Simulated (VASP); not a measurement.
# MnInF3 (P1) in VASP: single point with PBEsol+U

Aim: the single point of MnInF3 with PBEsol+U.

Everything below comes from runs of VASP 6.6.1. Logs are shortened: lines on timing, memory, paths and dates and some standing lists are left out, and cuts for length are marked.

### 1 The cell of the first run

The typed cell holds 10 atoms: a = 8.618 Å, b = 6.099 Å, c = 6.122 Å, α = 59.75°, β = 44.79°, γ = 44.98°.

### 2 Single point, PBEsol+U, collinear spin, antiferromagnetic start

Input file INCAR:

```
SYSTEM = MnInF3
PREC     = Accurate       ! precision mode
ENCUT    = 520            ! plane-wave cutoff, eV
EDIFF    = 1E-6           ! SCF threshold, eV
ISMEAR   = -1             ! smearing method
SIGMA    = 0.05           ! smearing width, eV
LREAL    = .False.        ! projectors in reciprocal space
LASPH    = .True.         ! aspherical terms in the spheres
NELM     = 150            ! most SCF steps
ALGO     = Normal         ! electronic algorithm
ISIF     = 2              ! what is computed and relaxed
LWAVE    = .False.        ! write WAVECAR
LCHARG   = .False.        ! write CHGCAR
ISPIN    = 2              ! spin polarisation
MAGMOM   = 4.7 -4.7 0 0 0 0 0 0 0 0 ! initial moments
LORBIT   = 11             ! projections on sites
LMAXMIX  = 4              ! l up to which the mixer works
LDAU     = .True.         ! DFT+U
LDAUTYPE = 2            
LDAUL    = 2 -1 -1        ! shell
LDAUU    = 5 0 0          ! U, eV
LDAUJ    = 0 0 0        
LDAUPRINT= 1            
GGA      = PS             ! functional
NBANDS   = 62             ! bands
KPAR     = 4
```

Input file KPOINTS:

```
Automatic mesh
0
Gamma
  3 6 6
  0 0 0
```

Input file POSCAR:

```
MnInF3
1.0
    8.6182940000      0.0000000000      0.0000000000
    4.3144180000      4.3111080000      0.0000000000
    4.3448670000      0.0150220000      4.3130470000
Mn In F
2 2 6
Direct
    0.7470150000      0.4985100000      0.4949370000
    0.2470150000      0.4985100000      0.4949370000
    0.5044820000      0.9964660000      0.9906140000
    0.0044820000      0.9964660000      0.9906140000
    0.4920985000      0.9992740000      0.4992900000
    0.9920985000      0.9992740000      0.4992900000
    0.9862265000      0.5055610000      0.5085860000
    0.4862265000      0.5055610000      0.5085860000
    0.4951795000      0.5001840000      0.9965750000
    0.9951795000      0.5001840000      0.9965750000
```

Potentials or basis: VASP PAW PBE potentials, release 64 (Mn_pv, In_d, F).

Command:

```console
cat potpaw_PBE.64/Mn_pv/POTCAR potpaw_PBE.64/In_d/POTCAR potpaw_PBE.64/F/POTCAR > POTCAR
mpirun -np 4 vasp_std > vasp.out
```

OUTCAR:

```text
SYSTEM = MnInF3
   PREC = Accurate
   ENCUT = 520
   EDIFF = 1E-6
   ISMEAR = -1
   LREAL = .False.
   LASPH = .True.
   NELM = 150
   ISIF = 2
   ISPIN = 2
   LORBIT = 11
   GGA = PS

 ion  position               nearest neighbor table
   1  0.747  0.499  0.495-  10 2.15   7 2.15   6 2.15   8 2.16   5 2.16   9 2.16
   2  0.247  0.499  0.495-   9 2.15   8 2.15   5 2.15   7 2.16   6 2.16  10 2.16
   3  0.504  0.996  0.991-
   4  0.004  0.996  0.991-
   5  0.492  0.999  0.499-   2 2.15   1 2.16
   6  0.992  0.999  0.499-   1 2.15   2 2.16
   7  0.986  0.506  0.509-   1 2.15   2 2.16
   8  0.486  0.506  0.509-   2 2.15   1 2.16
   9  0.495  0.500  0.997-   2 2.15   1 2.16
  10  0.995  0.500  0.997-   1 2.15   2 2.16
[... 11 lines left out ...]
 A1 = (   4.2628850000,  -8.6372380000,  -4.3130470000)
 A2 = (   4.3038760000,  -4.3111080000,   0.0000000000)
 A3 = (  -4.3144180000,  -4.3111080000,   0.0000000000)

Analysis of symmetry for initial positions (statically):
=====================================================================
 Subroutine PRICEL returns following result:

  LATTYP: Found a triclinic cell.
 ALAT       =     4.3091470000
 B/A-ratio  =     1.4090113913
 C/A-ratio  =     1.7349179560
 COS(alpha) =     0.0001565947
 COS(beta)  =     0.5804690234
 COS(gamma) =     0.7038343781
[... 12 lines left out ...]
 Subroutine GETGRP returns: Found  1 space group operations
 (whereof  1 operations were pure point group operations)
 out of a pool of  2 trial point group operations.

The static configuration has the point symmetry C_1 .

Analysis of symmetry for dynamics (positions and initial velocities):
=====================================================================
 Subroutine PRICEL returns following result:

  LATTYP: Found a triclinic cell.
 ALAT       =     4.3091470000
 B/A-ratio  =     1.4090113913
 C/A-ratio  =     1.7349179560
 COS(alpha) =     0.0001565947
 COS(beta)  =     0.5804690234
 COS(gamma) =     0.7038343781
[... 12 lines left out ...]
 Subroutine GETGRP returns: Found  1 space group operations
 (whereof  1 operations were pure point group operations)
 out of a pool of  2 trial point group operations.

The dynamic configuration has the point symmetry C_1 .

Analysis of structural, dynamic, and magnetic symmetry:
=====================================================================
 Subroutine PRICEL returns following result:

  LATTYP: Found a triclinic cell.
 ALAT       =     4.3091470000
 B/A-ratio  =     1.4090113913
 C/A-ratio  =     1.7349179560
 COS(alpha) =     0.0001565947
 COS(beta)  =     0.5804690234
 COS(gamma) =     0.7038343781
[... 12 lines left out ...]
 Subroutine GETGRP returns: Found  1 space group operations
 (whereof  1 operations were pure point group operations)
 out of a pool of  2 trial point group operations.

The overall configuration has the point symmetry C_1 .

 Subroutine INISYM returns: Found  1 space group operations
 (whereof  1 operations are pure point group operations),
 and found     2 'primitive' translations

----------------------------------------------------------------------------------------

                                     Primitive cell

  volume of cell :      80.1243

  direct lattice vectors                    reciprocal lattice vectors
    -4.309147000  0.000000000  0.000000000    -0.232064490 -0.463634126 -0.228317926
    -4.273427000  0.015022000  4.313047000     0.000000000  0.231958930  0.231046755
    -4.339596000  4.296086000 -4.313047000     0.000000000  0.231958930 -0.000807895

  length of vectors
     4.309147000  6.071637210  7.476016505     0.566515318  0.327395095  0.231960337
[... 158 lines left out ...]
  o =  0.9480  v =  0.1156  0.4279  0.0078 -0.8964  0.0020  0.0000  0.0000  0.0000  0.0000  0.0000      0.0000  0.0000  0.0000  0.0000  0.0000  0.0000  0.0000  0.0000  0.0000  0.0000
  o =  0.9482  v = -0.7050 -0.6004  0.0058 -0.3774 -0.0005  0.0000  0.0000  0.0000  0.0000  0.0000      0.0000  0.0000  0.0000  0.0000  0.0000  0.0000  0.0000  0.0000  0.0000  0.0000
  o =  0.9805  v = -0.0005  0.0042  0.9102  0.0089 -0.4140  0.0000  0.0000  0.0000  0.0000  0.0000      0.0000  0.0000  0.0000  0.0000  0.0000  0.0000  0.0000  0.0000  0.0000  0.0000
  o =  0.9805  v =  0.0016 -0.0013 -0.4140 -0.0060 -0.9103  0.0000  0.0000  0.0000  0.0000  0.0000      0.0000  0.0000  0.0000  0.0000  0.0000  0.0000  0.0000  0.0000  0.0000  0.0000

atom =   2  type =  1  l = 2

 onsite density matrix

spin component  1

  0.0128  0.0000 -0.0000  0.0000 -0.0000
  0.0000  0.0127  0.0002  0.0000  0.0000
 -0.0000  0.0002  0.0537  0.0004  0.0000
  0.0000  0.0000  0.0004  0.0128  0.0000
 -0.0000  0.0000  0.0000  0.0000  0.0537

spin component  2

  0.9481  0.0001 -0.0000  0.0001 -0.0000
  0.0001  0.9480  0.0001  0.0000 -0.0000
 -0.0000  0.0001  0.9805  0.0003  0.0000
  0.0001  0.0000  0.0003  0.9481  0.0001
 -0.0000 -0.0000  0.0000  0.0001  0.9805

 occupancies and eigenvectors

  o =  0.0127  v = -0.6629  0.6940 -0.0061  0.2809 -0.0012  0.0000  0.0000  0.0000  0.0000  0.0000      0.0000  0.0000  0.0000  0.0000  0.0000  0.0000  0.0000  0.0000  0.0000  0.0000
  o =  0.0127  v = -0.4134 -0.6521 -0.0040  0.6354 -0.0009  0.0000  0.0000  0.0000  0.0000  0.0000      0.0000  0.0000  0.0000  0.0000  0.0000  0.0000  0.0000  0.0000  0.0000  0.0000
  o =  0.0128  v = -0.6242 -0.3051  0.0075 -0.7192 -0.0001  0.0000  0.0000  0.0000  0.0000  0.0000      0.0000  0.0000  0.0000  0.0000  0.0000  0.0000  0.0000  0.0000  0.0000  0.0000
  o =  0.0537  v = -0.0007  0.0037  0.9718  0.0092 -0.2358  0.0000  0.0000  0.0000  0.0000  0.0000      0.0000  0.0000  0.0000  0.0000  0.0000  0.0000  0.0000  0.0000  0.0000  0.0000
  o =  0.0537  v =  0.0014 -0.0012 -0.2357 -0.0031 -0.9718  0.0000  0.0000  0.0000  0.0000  0.0000      0.0000  0.0000  0.0000  0.0000  0.0000  0.0000  0.0000  0.0000  0.0000  0.0000
  o =  0.9479  v =  0.0000  0.0000  0.0000  0.0000  0.0000 -0.6998  0.6756 -0.0062  0.2322 -0.0010      0.0000  0.0000  0.0000  0.0000  0.0000  0.0000  0.0000  0.0000  0.0000  0.0000
  o =  0.9480  v =  0.0000  0.0000  0.0000  0.0000  0.0000  0.1156  0.4279  0.0078 -0.8964  0.0020      0.0000  0.0000  0.0000  0.0000  0.0000  0.0000  0.0000  0.0000  0.0000  0.0000
  o =  0.9482  v =  0.0000  0.0000  0.0000  0.0000  0.0000 -0.7050 -0.6004  0.0058 -0.3774 -0.0005      0.0000  0.0000  0.0000  0.0000  0.0000  0.0000  0.0000  0.0000  0.0000  0.0000
  o =  0.9805  v =  0.0000  0.0000  0.0000  0.0000  0.0000 -0.0005  0.0042  0.9102  0.0089 -0.4140      0.0000  0.0000  0.0000  0.0000  0.0000  0.0000  0.0000  0.0000  0.0000  0.0000
  o =  0.9805  v =  0.0000  0.0000  0.0000  0.0000  0.0000  0.0016 -0.0013 -0.4140 -0.0060 -0.9103      0.0000  0.0000  0.0000  0.0000  0.0000  0.0000  0.0000  0.0000  0.0000  0.0000

 number of electron      94.0000005 magnetization      -0.0000002

 Free energy of the ion-electron system (eV)
  ---------------------------------------------------
  ext. energy  EPLUGINS =         0.00000000
  ---------------------------------------------------
  free energy    TOTEN  =       -54.77231717 eV

  energy without entropy =      -54.77231717  energy(sigma->0) =      -54.77231717

 E-fermi :   3.0734     XC(G=0):  -9.8668

 val. band max:        1.8985611067   @ k =   0.0000   0.5000   0.5000
 cond. band min:       4.9220814713   @ k =   0.0000   0.5000   0.5000
 fundamental gap:      3.0235203646
 Fermi energy:         3.0733881714

 spin component 1

 k-point     1 :       0.0000    0.0000    0.0000
  band No.  band energies     occupation
      1     -46.0925      1.00000
      2     -46.0902      1.00000
      3     -46.0869      1.00000
      4     -41.0928      1.00000
      5     -41.0901      1.00000
      6     -41.0864      1.00000
[... 2969 lines left out ...]
     58       9.1386      0.00000
     59      10.4839      0.00000

 [... further k-points ...]

 [bands above 59 left out]

------------------------ aborting loop because EDIFF is reached ----------------------------------------

  FORCE on cell =-STRESS in cart. coord.  units (eV):
  Direction    XX          YY          ZZ          XY          YZ          ZX
  --------------------------------------------------------------------------------------
  -------------------------------------------------------------------------------------
  Total       -3.7048150     -3.7304791     -3.7466545     -0.0215737     -0.0802181     -0.1632767
  in kB      -37.0410005    -37.2975920    -37.4593145     -0.2156957     -0.8020263     -1.6324515
  external PRESSURE =     -37.2659690 kB  Pullay stress =       0.0000000 kB

 VOLUME and BASIS-vectors are now :
 -----------------------------------------------------------------------------
  energy-cutoff  :      520.00
  volume of cell :      160.25
      direct lattice vectors                 reciprocal lattice vectors
     8.618294000  0.000000000  0.000000000     0.116032245 -0.116121333 -0.116483845
     4.314418000  4.311108000  0.000000000     0.000000000  0.231958930 -0.000807895
     4.344867000  0.015022000  4.313047000     0.000000000  0.000000000  0.231854649

 POSITION                                       TOTAL-FORCE (eV/Angst)
 -----------------------------------------------------------------------------------
     10.73921      2.15657      2.13469         0.014193      0.018238      0.035246
      6.43006      2.15657      2.13469         0.014193      0.018238      0.035246
     12.95103      4.31075      4.27256         0.011094     -0.022068     -0.044155
      8.64188      4.31075      4.27256         0.011094     -0.022068     -0.044155
     10.72168      4.31548      2.15346        -0.012297      0.011205      0.010890
     15.03083      4.31548      2.15346        -0.012297      0.011205      0.010890
     12.89053      2.18717      2.19356         0.015553     -0.013490     -0.023133
      8.58138      2.18717      2.19356         0.015553     -0.013490     -0.023133
     10.75559      2.17132      4.29827        -0.028543      0.006114      0.021153
     15.06474      2.17132      4.29827        -0.028543      0.006114      0.021153
 -----------------------------------------------------------------------------------
    total drift:                               -0.000798      0.000751     -0.000079

  FREE ENERGIE OF THE ION-ELECTRON SYSTEM (eV)
  ---------------------------------------------------
  free  energy   TOTEN  =       -54.7723171713 eV

  energy  without entropy=      -54.7723171713  energy(sigma->0) =      -54.77231717

 total charge

# of ion       s       p       d       tot
------------------------------------------
    1        0.161   6.138   4.933  11.232
    2        0.161   6.138   4.933  11.232
    3        1.212   0.087   9.851  11.151
    4        1.212   0.087   9.851  11.151
    5        1.735   4.323   0.000   6.058
    6        1.735   4.323   0.000   6.058
    7        1.735   4.323   0.000   6.058
    8        1.735   4.323   0.000   6.058
    9        1.734   4.323   0.000   6.058
   10        1.734   4.323   0.000   6.058
--------------------------------------------------
tot         13.154  38.389  29.568  81.111

 magnetization (x)

# of ion       s       p       d       tot
------------------------------------------
    1        0.017   0.017   4.649   4.683
    2       -0.017  -0.017  -4.649  -4.683
    3        0.000   0.000   0.000   0.000
    4       -0.000  -0.000  -0.000  -0.000
    5        0.000  -0.000   0.000  -0.000
    6       -0.000   0.000   0.000   0.000
    7       -0.000   0.000   0.000   0.000
    8        0.000  -0.000   0.000  -0.000
    9        0.000  -0.001   0.000  -0.001
   10       -0.000   0.001   0.000   0.001
--------------------------------------------------
tot          0.000   0.000   0.000   0.000
```

Run time: 7 min. Hardware: 4 MPI ranks of AMD EPYC 9R45 (Zen 5), shared host; peak memory 1 GiB.

What came out:

- Free energy: -54.7723 eV
- Pressure: -3.7 GPa
- Largest force: 0.051 eV/Å
- Band gap on the k mesh: 3.02 eV
- Net moment: 0.00 μB per cell
- Site moments: Mn +4.68, -4.68; In +0.00, -0.00; F -0.00, +0.00 (each value once) μB
- Valence electrons inside the program's atomic spheres: Mn 11.23; In 11.15; F 6.06

Forces in eV/Å, atoms in the order of the input:
```
Mn   0.014  0.018  0.035
Mn   0.014  0.018  0.035
In   0.011 -0.022 -0.044
In   0.011 -0.022 -0.044
F   -0.012  0.011  0.011
F   -0.012  0.011  0.011
F    0.016 -0.013 -0.023
F    0.016 -0.013 -0.023
F   -0.029  0.006  0.021
F   -0.029  0.006  0.021
```

Stress tensor (GPa, compression positive):
```
-3.70 -0.02 -0.16
-0.02 -3.73 -0.08
-0.16 -0.08 -3.75
```

Levels at points of the mesh, in eV from the valence-band top:
Spin up:
```
           k point  band 45  band 46  band 47  band 48  band 49  band 50
(0.00, 0.00, 0.00)    -1.11    -0.67    -0.67     5.45     5.47     5.49
(0.00, 0.50, 0.00)    -0.67    -0.17     0.00     3.03     4.30     4.35
(0.00, 0.00, 0.50)    -0.67    -0.18     0.00     3.03     4.32     4.33
(0.00, 0.50, 0.50)    -0.67    -0.17     0.00     3.02     4.32     4.33
```
Spin down:
```
           k point  band 44  band 45  band 46  band 47  band 48  band 49  band 50  band 51
(0.00, 0.00, 0.00)    -1.98    -1.11    -0.67    -0.67     5.45     5.47     5.49     6.49
(0.00, 0.50, 0.00)    -1.08    -0.67    -0.17     0.00     3.03     4.30     4.35     5.95
(0.00, 0.00, 0.50)    -1.08    -0.67    -0.18     0.00     3.03     4.32     4.33     5.95
(0.00, 0.50, 0.50)    -1.08    -0.67    -0.17     0.00     3.02     4.32     4.33     5.94
```

Eigenvalues of the final occupation matrices:
| site | spin | trace | eigenvalues |
| --- | --- | --- | --- |
| site 1 d | 1 | 4.81 | 0.95 0.95 0.95 0.98 0.98 |
| site 1 d | 2 | 0.15 | 0.01 0.01 0.01 0.05 0.05 |
| site 2 d | 1 | 0.15 | 0.01 0.01 0.01 0.05 0.05 |
| site 2 d | 2 | 4.81 | 0.95 0.95 0.95 0.98 0.98 |

Caveat: the cell stands under tension; the PAW data sets were made with another functional, which shifts forces and pressure a little; spin-orbit coupling is left out, which moves the levels of the heavy elements.
